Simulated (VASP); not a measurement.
# InP (F-43m) in VASP: single point with r2SCAN

Aim: the single point of InP with r2SCAN.

Everything below comes from runs of VASP 6.6.1. Logs are shortened: lines on timing, memory, paths and dates and some standing lists are left out, and cuts for length are marked.

**1. The cell of the first run**

Symmetry: F-43m, No. 216, cubic system. The conventional cell has a = 5.978 Å, b = 5.978 Å, c = 5.978 Å, α = 90.00°, β = 90.00°, γ = 90.00°. Within 3.4 Å of In (site symmetry -43m) lie 4 P at 2.59 Å. Within 3.4 Å of P (site symmetry -43m) lie 4 In at 2.59 Å.

**2. Single point, r2SCAN (strain +2%)**

The input, POSCAR:

```
InP
1.0
    0.0000000000      2.9891100000      2.9891100000
    2.9891100000      0.0000000000      2.9891100000
    2.9891100000      2.9891100000      0.0000000000
In P
1 1
Direct
    0.0000000000      0.0000000000      0.0000000000
    0.7500000000      0.7500000000      0.7500000000
```

The input, INCAR.step1:

```
PREC = Accurate
ENCUT = 520
ISMEAR = 0
SIGMA = 0.01
LREAL = False
LASPH = True
NELM = 60
NBANDS = 16
GGA = PE
ALGO = Normal
EDIFF = 1E-4
LWAVE = True
LCHARG = False
LUSENCCL = False
```

The input, INCAR.step2:

```
PREC = Accurate
ENCUT = 520
EDIFF = 1E-6
ISMEAR = 0
SIGMA = 0.01
LREAL = False
LASPH = True
NELM = 60
ALGO = Normal
ISIF = 2
LWAVE = False
LCHARG = False
METAGGA = R2SCAN
LMIXTAU = True
NBANDS = 16
ISTART = 1
LUSENCCL = False
```

The input, KPOINTS:

```
regular mesh
0
Gamma
  6 6 6
```

Potentials or basis: VASP PAW PBE potentials, release 64 (In_d, P).

Command:

```sh
cat potpaw_PBE.64/In_d/POTCAR potpaw_PBE.64/P/POTCAR > POTCAR
cp INCAR.step1 INCAR
mpirun -np 1 vasp_std > vasp.out
cp INCAR.step2 INCAR
mpirun -np 1 vasp_std > vasp.out
```

OUTCAR:

```text
PREC = Accurate
   ENCUT = 520
   EDIFF = 1E-6
   ISMEAR = 0
   LREAL = False
   LASPH = True
   NELM = 60
   ISIF = 2
   METAGGA = R2SCAN
   ISTART = 1

 ion  position               nearest neighbor table
   1  0.000  0.000  0.000-   2 2.59   2 2.59   2 2.59   2 2.59
   2  0.750  0.750  0.750-   1 2.59   1 2.59   1 2.59   1 2.59

  LATTYP: Found a face centered cubic cell.
 ALAT       =     5.9782200000

  Lattice vectors:

 A1 = (   0.0000000000,   2.9891100000,   2.9891100000)
 A2 = (   2.9891100000,   0.0000000000,   2.9891100000)
 A3 = (   2.9891100000,   2.9891100000,   0.0000000000)

Analysis of symmetry for initial positions (statically):
=====================================================================
 Subroutine PRICEL returns:
 Original cell was already a primitive cell.

 Routine SETGRP: Setting up the symmetry group for a
 face centered cubic supercell.

 Subroutine GETGRP returns: Found 24 space group operations
 (whereof 24 operations were pure point group operations)
 out of a pool of 48 trial point group operations.

The static configuration has the point symmetry T_d .

Analysis of symmetry for dynamics (positions and initial velocities):
=====================================================================
 Subroutine PRICEL returns:
 Original cell was already a primitive cell.

 Routine SETGRP: Setting up the symmetry group for a
 face centered cubic supercell.

 Subroutine GETGRP returns: Found 24 space group operations
 (whereof 24 operations were pure point group operations)
 out of a pool of 48 trial point group operations.

The dynamic configuration has the point symmetry T_d .

 Subroutine INISYM returns: Found 24 space group operations
 (whereof 24 operations are pure point group operations),
 and found     1 'primitive' translations

----------------------------------------------------------------------------------------

                                     Primitive cell

  volume of cell :      53.4141

  direct lattice vectors                    reciprocal lattice vectors
     0.000000000  2.989110000  2.989110000    -0.167273871  0.167273871  0.167273871
     2.989110000  0.000000000  2.989110000     0.167273871 -0.167273871  0.167273871
     2.989110000  2.989110000  0.000000000     0.167273871  0.167273871 -0.167273871

  length of vectors
     4.227239901  4.227239901  4.227239901     0.289726843  0.289726843  0.289726843

[... 70 lines left out ...]
   NELM   =     60;   NELMIN=  2; NELMDL=  0     # of ELM steps
   EDIFF  = 0.1E-05   stopping-criterion for ELM
   LREAL  =      F    real-space projection
   EDIFFG = 0.1E-04   stopping-criterion for IOM
   NSW    =      0    number of steps for IOM
   IBRION =     -1    ionic relax: 0-MD 1-quasi-New 2-CG
   NFREE  =      0    steps in history (QN), initial steepest desc. (CG)
   ISIF   =      2    stress and relaxation
   ISYM   =      2    0-nonsym 1-usesym 2-fastsym
   POTIM  = 0.5000    time-step for ionic-motion
   TEBEG  =    0.0;   TEEND  =   0.0 temperature during run
   PSTRESS=    0.0 pullay stress
   NELECT =      18.0000    total number of electrons
   NUPDOWN=      -1.0000    fix difference up-down
   EMIN   =  10.00;   EMAX   =-10.00  energy-range for DOS
   EFERMI =   0.00;   METHOD = LEGACY
   ISMEAR =     0;   SIGMA  =   0.01  broadening in eV -4-tet -1-fermi 0-gaus
   EFERMI_NEDOS =   21; number of points for ismear=-14 and -15
   IALGO  =     38    algorithm
   IMIX   =      4    mixing-type and parameters
     AMIX     =   0.40;   BMIX     =  1.00
     AMIX_MAG =   1.60;   BMIX_MAG =  1.00
  volume/ion in A,a.u.               =      26.71       180.23
  Fermi-wavevector in a.u.,A,eV,Ry     =   1.139236  2.152844 17.658445  1.297859
  Thomas-Fermi vector in A             =   2.275940
   LORBIT       =      0    0 simple, 1 ext, 2 COOP (PROOUT), +10 PAW based schemes
   METAGGA = R2SCAN    functional components
   LHFCALC =     F    Hartree Fock is set to
   AEXX    =    0.0000 exact exchange contribution
   IVDW    =     0    specifies the selected vdW correction
   LEPSILON=     F    determine dielectric tensor
   LRPA    =     F    only Hartree local field effects (RPA)
 non-spin polarized calculation
 Gauss-broadening in eV      SIGMA  =   0.01
  energy-cutoff  :      520.00
  volume of cell :       53.41
 maximum number of plane-waves:      1459
   NGX = 15   NGY = 15   NGZ = 15

 number of electron      18.0000002 magnetization

 Free energy of the ion-electron system (eV)
  ---------------------------------------------------
  ext. energy  EPLUGINS =         0.00000000
  ---------------------------------------------------
  free energy    TOTEN  =       -32.27394314 eV

  energy without entropy =      -32.27394314  energy(sigma->0) =      -32.27394314

 E-fermi :   4.4525     XC(G=0):  -9.6040

 val. band max:        4.3849968204   @ k =   0.0000   0.0000   0.0000
 cond. band min:       5.2038251432   @ k =   0.0000   0.0000   0.0000
 fundamental gap:      0.8188283228
 Fermi energy:         4.4524961653

 k-point     1 :       0.0000    0.0000    0.0000
  band No.  band energies     occupation
      1     -10.1764      2.00000
      2     -10.1764      2.00000
      3     -10.1764      2.00000
      4     -10.0277      2.00000
      5     -10.0277      2.00000
      6      -7.2128      2.00000
[... 281 lines left out ...]
      3     -10.0886      2.00000
      4     -10.0527      2.00000
      5     -10.0083      2.00000
      6      -4.9450      2.00000
[... 8 lines left out ...]
     15      16.0332      0.00000
     16      16.7574      0.00000

------------------------ aborting loop because EDIFF is reached ----------------------------------------

  FORCE on cell =-STRESS in cart. coord.  units (eV):
  Direction    XX          YY          ZZ          XY          YZ          ZX
  --------------------------------------------------------------------------------------
  -------------------------------------------------------------------------------------
  Total       -0.7921765     -0.7921765     -0.7921765      0.0000000      0.0000000      0.0000000
  in kB      -23.7616647    -23.7616647    -23.7616647      0.0000000      0.0000000      0.0000000
  external PRESSURE =     -23.7616647 kB  Pullay stress =       0.0000000 kB

 VOLUME and BASIS-vectors are now :
 -----------------------------------------------------------------------------
  energy-cutoff  :      520.00
  volume of cell :       53.41
      direct lattice vectors                 reciprocal lattice vectors
     0.000000000  2.989110000  2.989110000    -0.167273871  0.167273871  0.167273871
     2.989110000  0.000000000  2.989110000     0.167273871 -0.167273871  0.167273871
     2.989110000  2.989110000  0.000000000     0.167273871  0.167273871 -0.167273871

 POSITION                                       TOTAL-FORCE (eV/Angst)
 -----------------------------------------------------------------------------------
      0.00000      0.00000      0.00000        -0.000000     -0.000000     -0.000000
      4.48367      4.48367      4.48367         0.000000      0.000000      0.000000
 -----------------------------------------------------------------------------------
    total drift:                                0.000003      0.000003      0.000003

  FREE ENERGIE OF THE ION-ELECTRON SYSTEM (eV)
  ---------------------------------------------------
  free  energy   TOTEN  =       -32.2739431438 eV

  energy  without entropy=      -32.2739431438  energy(sigma->0) =      -32.27394314
```

OUTCAR.step1:

```text
PREC = Accurate
   ENCUT = 520
   ISMEAR = 0
   LREAL = False
   LASPH = True
[... 514 lines left out ...]
      0.00000      0.00000      0.00000         0.000000      0.000000      0.000000
      4.48367      4.48367      4.48367        -0.000000     -0.000000     -0.000000
 -----------------------------------------------------------------------------------
    total drift:                                0.000000      0.000000      0.000000

  FREE ENERGIE OF THE ION-ELECTRON SYSTEM (eV)
  ---------------------------------------------------
  free  energy   TOTEN  =        -8.3944864487 eV

  energy  without entropy=       -8.3944864487  energy(sigma->0) =       -8.39448645
```

Wall time 54 s (1 × NVIDIA H100 80GB with 1 thread of AMD EPYC 7R13 (Zen 3), shared host); peak memory 1.2 GiB.

Results:

```yaml
Free_energy: -32.2739 eV
Pressure: -2.4 GPa
Band_gap_on_the_k_mesh: 0.82 eV
```

Caveat: the cell differs from its parent crystal (strain +2%); the PAW data sets were made with another functional, which shifts forces and pressure a little; spin-orbit coupling is left out, which moves the levels of the heavy elements.
